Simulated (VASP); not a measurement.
# Li5SbO5 (Cm) in VASP: electric field gradients with r2SCAN

Aim: the electric field gradients of Li5SbO5 with r2SCAN.

All numbers are computed with VASP 6.6.1; they aren't measurements. Logs are shortened: lines on timing, memory, paths and dates and some standing lists are left out, and cuts for length are marked.

**1. The cell of the first run**

It takes space group Cm (No. 8, monoclinic). The conventional cell has a = 9.724 Å, b = 3.984 Å, c = 5.792 Å, α = 90.00°, β = 109.04°, γ = 90.00°. Within 2.7 Å of Li (site symmetry m) lie 5 O at 2.00 to 2.25 Å and 5 Li at 2.60 to 2.65 Å. Within 3.1 Å of Li (site symmetry m) lie 5 O at 2.00 to 2.25 Å and 8 Li at 2.60 to 3.07 Å and 3 Sb at 2.86 to 3.00 Å. Li (site symmetry m) has 4 O at 1.95 to 2.12 Å and 2 Li at 2.63 to 2.66 Å within 2.7 Å. Within 2.7 Å of Li (site symmetry m) lie 5 O at 1.90 to 2.29 Å and 6 Li at 2.60 to 2.69 Å. Li (site symmetry m) has 5 O at 1.94 to 2.37 Å and 6 Li at 2.63 to 2.74 Å within 2.8 Å. Within 2.6 Å of Sb (site symmetry m) lie 6 O at 1.97 to 1.99 Å. Within 2.5 Å of O (site symmetry m) lie 5 Li at 1.90 to 2.04 Å and 1 Sb at 1.97 Å. O (site symmetry m) has 5 Li at 1.94 to 2.04 Å and 1 Sb at 1.97 Å within 2.6 Å.

**2. Electric field gradients, r2SCAN (atom 4 (Li) moved by 0.10 Å)**

POSCAR reads:

```
Li5SbO5
1.0
    4.8620000000     -1.9920000000      0.0000000000
    4.8620000000      1.9920000000      0.0000000000
   -1.8895100000      0.0000000000      5.4751300000
Li Sb O
5 1 5
Direct
    0.3101207443      0.3101207443      0.1405591446
    0.6898792557      0.6898792557      0.8594408554
    0.0000000000      0.0000000000      0.5000000000
    0.2894454910      0.2894454910      0.6734784733
    0.7141035402      0.7141035402      0.3447859332
    0.0000000000      0.0000000000      0.0000000000
    0.1439959136      0.1439959136      0.8262336443
    0.8560040864      0.8560040864      0.1737663557
    0.1569852061      0.1569852061      0.3175689652
    0.8430147939      0.8430147939      0.6824310348
    0.5000000000      0.5000000000      0.0000000000
```

INCAR.step1 reads:

```
SYSTEM = Li5SbO5
  PREC = Accurate
  ENCUT = 520
  ISMEAR = -1
  SIGMA = 0.02
  LREAL = .False.
  LASPH = .True.
  NELM = 100
  NBANDS = 36
  GGA = PE
  ALGO = Normal
  EDIFF = 1E-4
  LWAVE = .True.
  LCHARG = .False.
```

INCAR.step2 reads:

```
SYSTEM = Li5SbO5
  PREC = Accurate
  ENCUT = 520
  EDIFF = 1E-8
  ISMEAR = -1
  SIGMA = 0.02
  LREAL = .False.
  LASPH = .True.
  NELM = 100
  ALGO = Normal
  ISIF = 2
  LWAVE = .False.
  LCHARG = .False.
  METAGGA = R2SCAN
  LMIXTAU = .True.
  LEFG = .True.
  NBANDS = 36
  ISTART = 1
```

KPOINTS reads:

```
Automatic mesh
0
Gamma
  6 6 4
  0 0 0
```

Potentials or basis: VASP PAW PBE potentials, release 64 (Li_sv, Sb, O).

Run with:

```console
$ cat potpaw_PBE.64/Li_sv/POTCAR potpaw_PBE.64/Sb/POTCAR potpaw_PBE.64/O/POTCAR > POTCAR
$ cp INCAR.step1 INCAR
$ mpirun -np 1 vasp_std > vasp.out
$ cp INCAR.step2 INCAR
$ mpirun -np 1 vasp_std > vasp.out
```

OUTCAR:

```text
SYSTEM = Li5SbO5
   PREC = Accurate
   ENCUT = 520
   EDIFF = 1E-8
   ISMEAR = -1
   LREAL = .False.
   LASPH = .True.
   NELM = 100
   ISIF = 2
   METAGGA = R2SCAN
   ISTART = 1

 ion  position               nearest neighbor table
   1  0.310  0.310  0.141-   7 2.00   8 2.04   8 2.04   9 2.07  11 2.25   2 2.60   2 2.60   6 2.86
                             6 3.00   6 3.00
   2  0.690  0.690  0.859-   8 2.00   7 2.04   7 2.04  10 2.07  11 2.25   1 2.60   1 2.60   4 2.60
                             4 2.60   6 2.86   6 3.00   6 3.00
   3  0.000  0.000  0.500-   7 1.95   8 1.95   9 2.12  10 2.12   6 2.90   6 2.90
   4  0.289  0.289  0.673-   7 1.90   9 2.04  10 2.06  10 2.06   2 2.60   2 2.60   6 3.03   6 3.03

   5  0.714  0.714  0.345-   8 1.94  10 1.95   9 2.06   9 2.06   6 3.09   6 3.09
   6  0.000  0.000  0.000-   9 1.97  10 1.97   7 1.97   8 1.97  11 1.99  11 1.99   1 2.86   2 2.86
                             3 2.90   3 2.90   1 3.00   2 3.00   1 3.00   2 3.00   4 3.03   4 3.03
   7  0.144  0.144  0.826-   4 1.90   3 1.95   6 1.97   1 2.00   2 2.04   2 2.04
   8  0.856  0.856  0.174-   5 1.94   3 1.95   6 1.97   2 2.00   1 2.04   1 2.04
   9  0.157  0.157  0.318-   6 1.97   4 2.04   5 2.06   5 2.06   1 2.07   3 2.12
  10  0.843  0.843  0.682-   5 1.95   6 1.97   4 2.06   4 2.06   2 2.07   3 2.12
  11  0.500  0.500  0.000-   6 1.99   6 1.99   1 2.25   2 2.25

  LATTYP: Found a base centered monoclinic cell.
 ALAT       =     9.7240000000
 B/A-ratio  =     0.4097079391
 C/A-ratio  =     0.5956399435
 COS(beta)  =    -0.3262273969

  Lattice vectors:

 A1 = (   4.8620000000,  -1.9920000000,   0.0000000000)
 A2 = (   4.8620000000,   1.9920000000,   0.0000000000)
 A3 = (  -1.8895100000,   0.0000000000,   5.4751300000)

Analysis of symmetry for initial positions (statically):
=====================================================================
 Subroutine PRICEL returns:
 Original cell was already a primitive cell.

 Routine SETGRP: Setting up the symmetry group for a
 base centered monoclinic supercell.

 Subroutine GETGRP returns: Found  2 space group operations
 (whereof  2 operations were pure point group operations)
 out of a pool of  4 trial point group operations.

The static configuration has the point symmetry C_1h.

Analysis of symmetry for dynamics (positions and initial velocities):
=====================================================================
 Subroutine PRICEL returns:
 Original cell was already a primitive cell.

 Routine SETGRP: Setting up the symmetry group for a
 base centered monoclinic supercell.

 Subroutine GETGRP returns: Found  2 space group operations
 (whereof  2 operations were pure point group operations)
 out of a pool of  4 trial point group operations.

The dynamic configuration has the point symmetry C_1h.

 Subroutine INISYM returns: Found  2 space group operations
 (whereof  2 operations are pure point group operations),
 and found     1 'primitive' translations

----------------------------------------------------------------------------------------

                                     Primitive cell

  volume of cell :     106.0544

  direct lattice vectors                    reciprocal lattice vectors
     4.862000000 -1.992000000  0.000000000     0.102838338 -0.251004016  0.035490311
     4.862000000  1.992000000  0.000000000     0.102838338  0.251004016  0.035490311
    -1.889510000  0.000000000  5.475130000     0.000000000  0.000000000  0.182644065

  length of vectors
     5.254246663  5.254246663  5.792002811     0.273565901  0.273565901  0.182644065

  position of ions in fractional coordinates (direct lattice)
     0.310120744  0.310120744  0.140559145
     0.689879256  0.689879256  0.859440855
     0.000000000  0.000000000  0.500000000
     0.289445491  0.289445491  0.673478473
     0.714103540  0.714103540  0.344785933
     0.000000000  0.000000000  0.000000000
     0.143995914  0.143995914  0.826233644
     0.856004086  0.856004086  0.173766356
     0.156985206  0.156985206  0.317568965
[... 109 lines left out ...]
  volume/ion in A,a.u.               =       9.64        65.06
  Fermi-wavevector in a.u.,A,eV,Ry     =   1.274154  2.407802 22.088629  1.623468
  Thomas-Fermi vector in A             =   2.406938
   LORBIT       =      0    0 simple, 1 ext, 2 COOP (PROOUT), +10 PAW based schemes
   METAGGA = R2SCAN    functional components
   LHFCALC =     F    Hartree Fock is set to
   AEXX    =    0.0000 exact exchange contribution
   IVDW    =     0    specifies the selected vdW correction
   LEPSILON=     F    determine dielectric tensor
   LRPA    =     F    only Hartree local field effects (RPA)
 non-spin polarized calculation
  energy-cutoff  :      520.00
  volume of cell :      106.05
 maximum number of plane-waves:      2879
   NGX = 19   NGY = 19   NGZ = 21

 number of electron      50.0000002 magnetization

 Free energy of the ion-electron system (eV)
  ---------------------------------------------------
  ext. energy  EPLUGINS =         0.00000000
  ---------------------------------------------------
  free energy    TOTEN  =       -90.44270515 eV

  energy without entropy =      -90.44270515  energy(sigma->0) =      -90.44270515

 E-fermi :   2.9950     XC(G=0): -10.4486

 val. band max:        2.5516521639   @ k =   0.5000   0.5000   0.0000
 cond. band min:       6.4622390288   @ k =   0.0000   0.0000   0.0000
 fundamental gap:      3.9105868649
 Fermi energy:         2.9949550001

 k-point     1 :       0.0000    0.0000    0.0000
  band No.  band energies     occupation
      1     -41.8984      2.00000
      2     -41.7343      2.00000
      3     -41.6794      2.00000
      4     -41.5382      2.00000
      5     -41.4689      2.00000
      6     -16.8568      2.00000
[... 925 lines left out ...]
     35      15.6954      0.00000
     36      15.8280      0.00000

 [... further k-points ...]

------------------------ aborting loop because EDIFF is reached ----------------------------------------

  FORCE on cell =-STRESS in cart. coord.  units (eV):
  Direction    XX          YY          ZZ          XY          YZ          ZX
  --------------------------------------------------------------------------------------
  -------------------------------------------------------------------------------------
  Total       -0.3562555      0.9003607      0.0975955      0.0000000      0.0000000     -0.1083935
  in kB       -5.3819971     13.6018632      1.4743877      0.0000000      0.0000000     -1.6375142
  external PRESSURE =       3.2314179 kB  Pullay stress =       0.0000000 kB

 VOLUME and BASIS-vectors are now :
 -----------------------------------------------------------------------------
  energy-cutoff  :      520.00
  volume of cell :      106.05
      direct lattice vectors                 reciprocal lattice vectors
     4.862000000 -1.992000000  0.000000000     0.102838338 -0.251004016  0.035490311
     4.862000000  1.992000000  0.000000000     0.102838338  0.251004016  0.035490311
    -1.889510000  0.000000000  5.475130000     0.000000000  0.000000000  0.182644065

 POSITION                                       TOTAL-FORCE (eV/Angst)
 -----------------------------------------------------------------------------------
      2.75003      0.00000      0.76958        -0.016396      0.000000      0.113009
      5.08446      0.00000      4.70555        -0.059697      0.000000      0.002533
     -0.94476      0.00000      2.73757         0.030231      0.000000     -0.022690
      1.54202      0.00000      3.68738         0.101363      0.000000     -0.417367
      6.29247      0.00000      1.88775        -0.024394      0.000000      0.067645
      0.00000      0.00000      0.00000         0.085902      0.000000      0.193900
     -0.16096      0.00000      4.52374         0.019688      0.000000      0.044708
      7.99545      0.00000      0.95139        -0.067106      0.000000     -0.056943
      0.92647      0.00000      1.73873         0.012135      0.000000      0.063898
      6.90802      0.00000      3.73640        -0.008763      0.000000      0.102398
      4.86200      0.00000      0.00000        -0.072964      0.000000     -0.091091
 -----------------------------------------------------------------------------------
    total drift:                                0.000075     -0.000000      0.015794

  FREE ENERGIE OF THE ION-ELECTRON SYSTEM (eV)
  ---------------------------------------------------
  free  energy   TOTEN  =       -90.4427051514 eV

  energy  without entropy=      -90.4427051514  energy(sigma->0) =      -90.44270515

 Electric field gradients (V/A^2)
---------------------------------------------------------------------
 ion       V_xx      V_yy      V_zz      V_xy      V_xz      V_yz
---------------------------------------------------------------------
   1       0.186    -0.857     0.672     0.000     0.344    -0.000
   2       0.229    -0.765     0.536    -0.000     0.338    -0.000
   3      -1.542     2.855    -1.313     0.000    -0.305     0.000
   4       0.436    -0.903     0.467     0.000    -0.314    -0.000
   5       0.659    -1.047     0.388    -0.000    -0.310    -0.000
   6     -68.768   148.259   -79.491     0.000   -12.954     0.000
   7      46.206   -31.885   -14.322     0.000   -49.812     0.000
   8      45.982   -32.778   -13.204    -0.000   -51.695     0.000
   9     -13.926   -43.313    57.240    -0.000    50.453     0.000
  10     -12.388   -41.821    54.210    -0.000    48.818    -0.000
  11     -47.135   106.922   -59.787     0.000     0.736     0.000
---------------------------------------------------------------------

 Electric field gradients after diagonalization (V/A^2)
 (convention: |V_zz| > |V_xx| > |V_yy|)
----------------------------------------------------------------------
 ion       V_xx      V_yy      V_zz     asymmetry (V_yy - V_xx)/ V_zz
----------------------------------------------------------------------
   1       0.850     0.008    -0.857       0.982
   2       0.753     0.011    -0.765       0.970
   3      -1.753    -1.102     2.855       0.228
   4       0.766     0.137    -0.903       0.697
   5       0.862     0.185    -1.047       0.646
   6     -88.149   -60.109   148.259       0.189
   7     -42.343   -31.885    74.227       0.141
   8     -43.177   -32.778    75.955       0.137
   9     -43.313   -40.082    83.395       0.039
  10     -41.821   -38.182    80.004       0.045
  11     -59.829   -47.093   106.922       0.119
----------------------------------------------------------------------

           NMR quadrupolar parameters

 Cq : quadrupolar parameter    Cq=e*Q*V_zz/h
 eta: asymmetry parameters     (V_yy - V_xx)/ V_zz
 Q  : nuclear electric quadrupole moment in mb (millibarn)
----------------------------------------------------------------------
 ion       Cq(MHz)       eta       Q (mb)
----------------------------------------------------------------------
   1      -0.002       0.982       1.000
   2      -0.002       0.970       1.000
   3       0.007       0.228       1.000
   4      -0.002       0.697       1.000
   5      -0.003       0.646       1.000
   6       0.358       0.189       1.000
   7       0.179       0.141       1.000
   8       0.184       0.137       1.000
   9       0.202       0.039       1.000
  10       0.193       0.045       1.000
  11       0.259       0.119       1.000
----------------------------------------------------------------------
```

Wall time 31 min (1 thread of AMD EPYC 7R43 (Zen 3), shared host); peak memory 0.33 GiB.

Results:

```
Free energy                             : -90.4427 eV
Largest force                           : 0.429 eV/Å
Band gap on the k mesh                  : 3.91 eV (least direct gap 4.20 eV)
Largest electric field gradient by atom : Li -0.9, -0.8, +2.9, -1.0 (each value once); Sb +148.3; O +74.2, +76.0, +83.4, +80.0, +106.9 V/Å²
```

Forces on the atoms (eV/Å):
```
Li  -0.016  0.000  0.113
Li  -0.060  0.000  0.003
Li   0.030  0.000 -0.023
Li   0.101  0.000 -0.417
Li  -0.024  0.000  0.068
Sb   0.086  0.000  0.194
O    0.020  0.000  0.045
O   -0.067  0.000 -0.057
O    0.012  0.000  0.064
O   -0.009  0.000  0.102
O   -0.073  0.000 -0.091
```

Electric field gradients, principal values (V/Å²):
| atom | least | middle | greatest (by size) |
| --- | --- | --- | --- |
| 1 Li | 0.008 | 0.850 | -0.857 |
| 2 Li | 0.011 | 0.753 | -0.765 |
| 3 Li | -1.102 | -1.753 | 2.855 |
| 4 Li | 0.137 | 0.766 | -0.903 |
| 5 Li | 0.185 | 0.862 | -1.047 |
| 6 Sb | -60.109 | -88.149 | 148.259 |
| 7 O | -31.885 | -42.343 | 74.227 |
| 8 O | -32.778 | -43.177 | 75.955 |
| 9 O | -40.082 | -43.313 | 83.395 |
| 10 O | -38.182 | -41.821 | 80.004 |
| 11 O | -47.093 | -59.829 | 106.922 |

Caveat: the cell differs from its parent crystal (atom 4 (Li) moved by 0.10 Å); the cutoff is under 1.25 times the usual one of these potentials, so pressure, stress and relaxed cells hold a basis-set (Pulay) error; without QUAD_EFG the Cq values of the log hold for a quadrupole moment of 1 mb, not for the nuclei; the PAW data sets were made with another functional, which shifts forces and pressure a little; spin-orbit coupling is left out, which moves the levels of the heavy elements. A k mesh can miss the band edges.
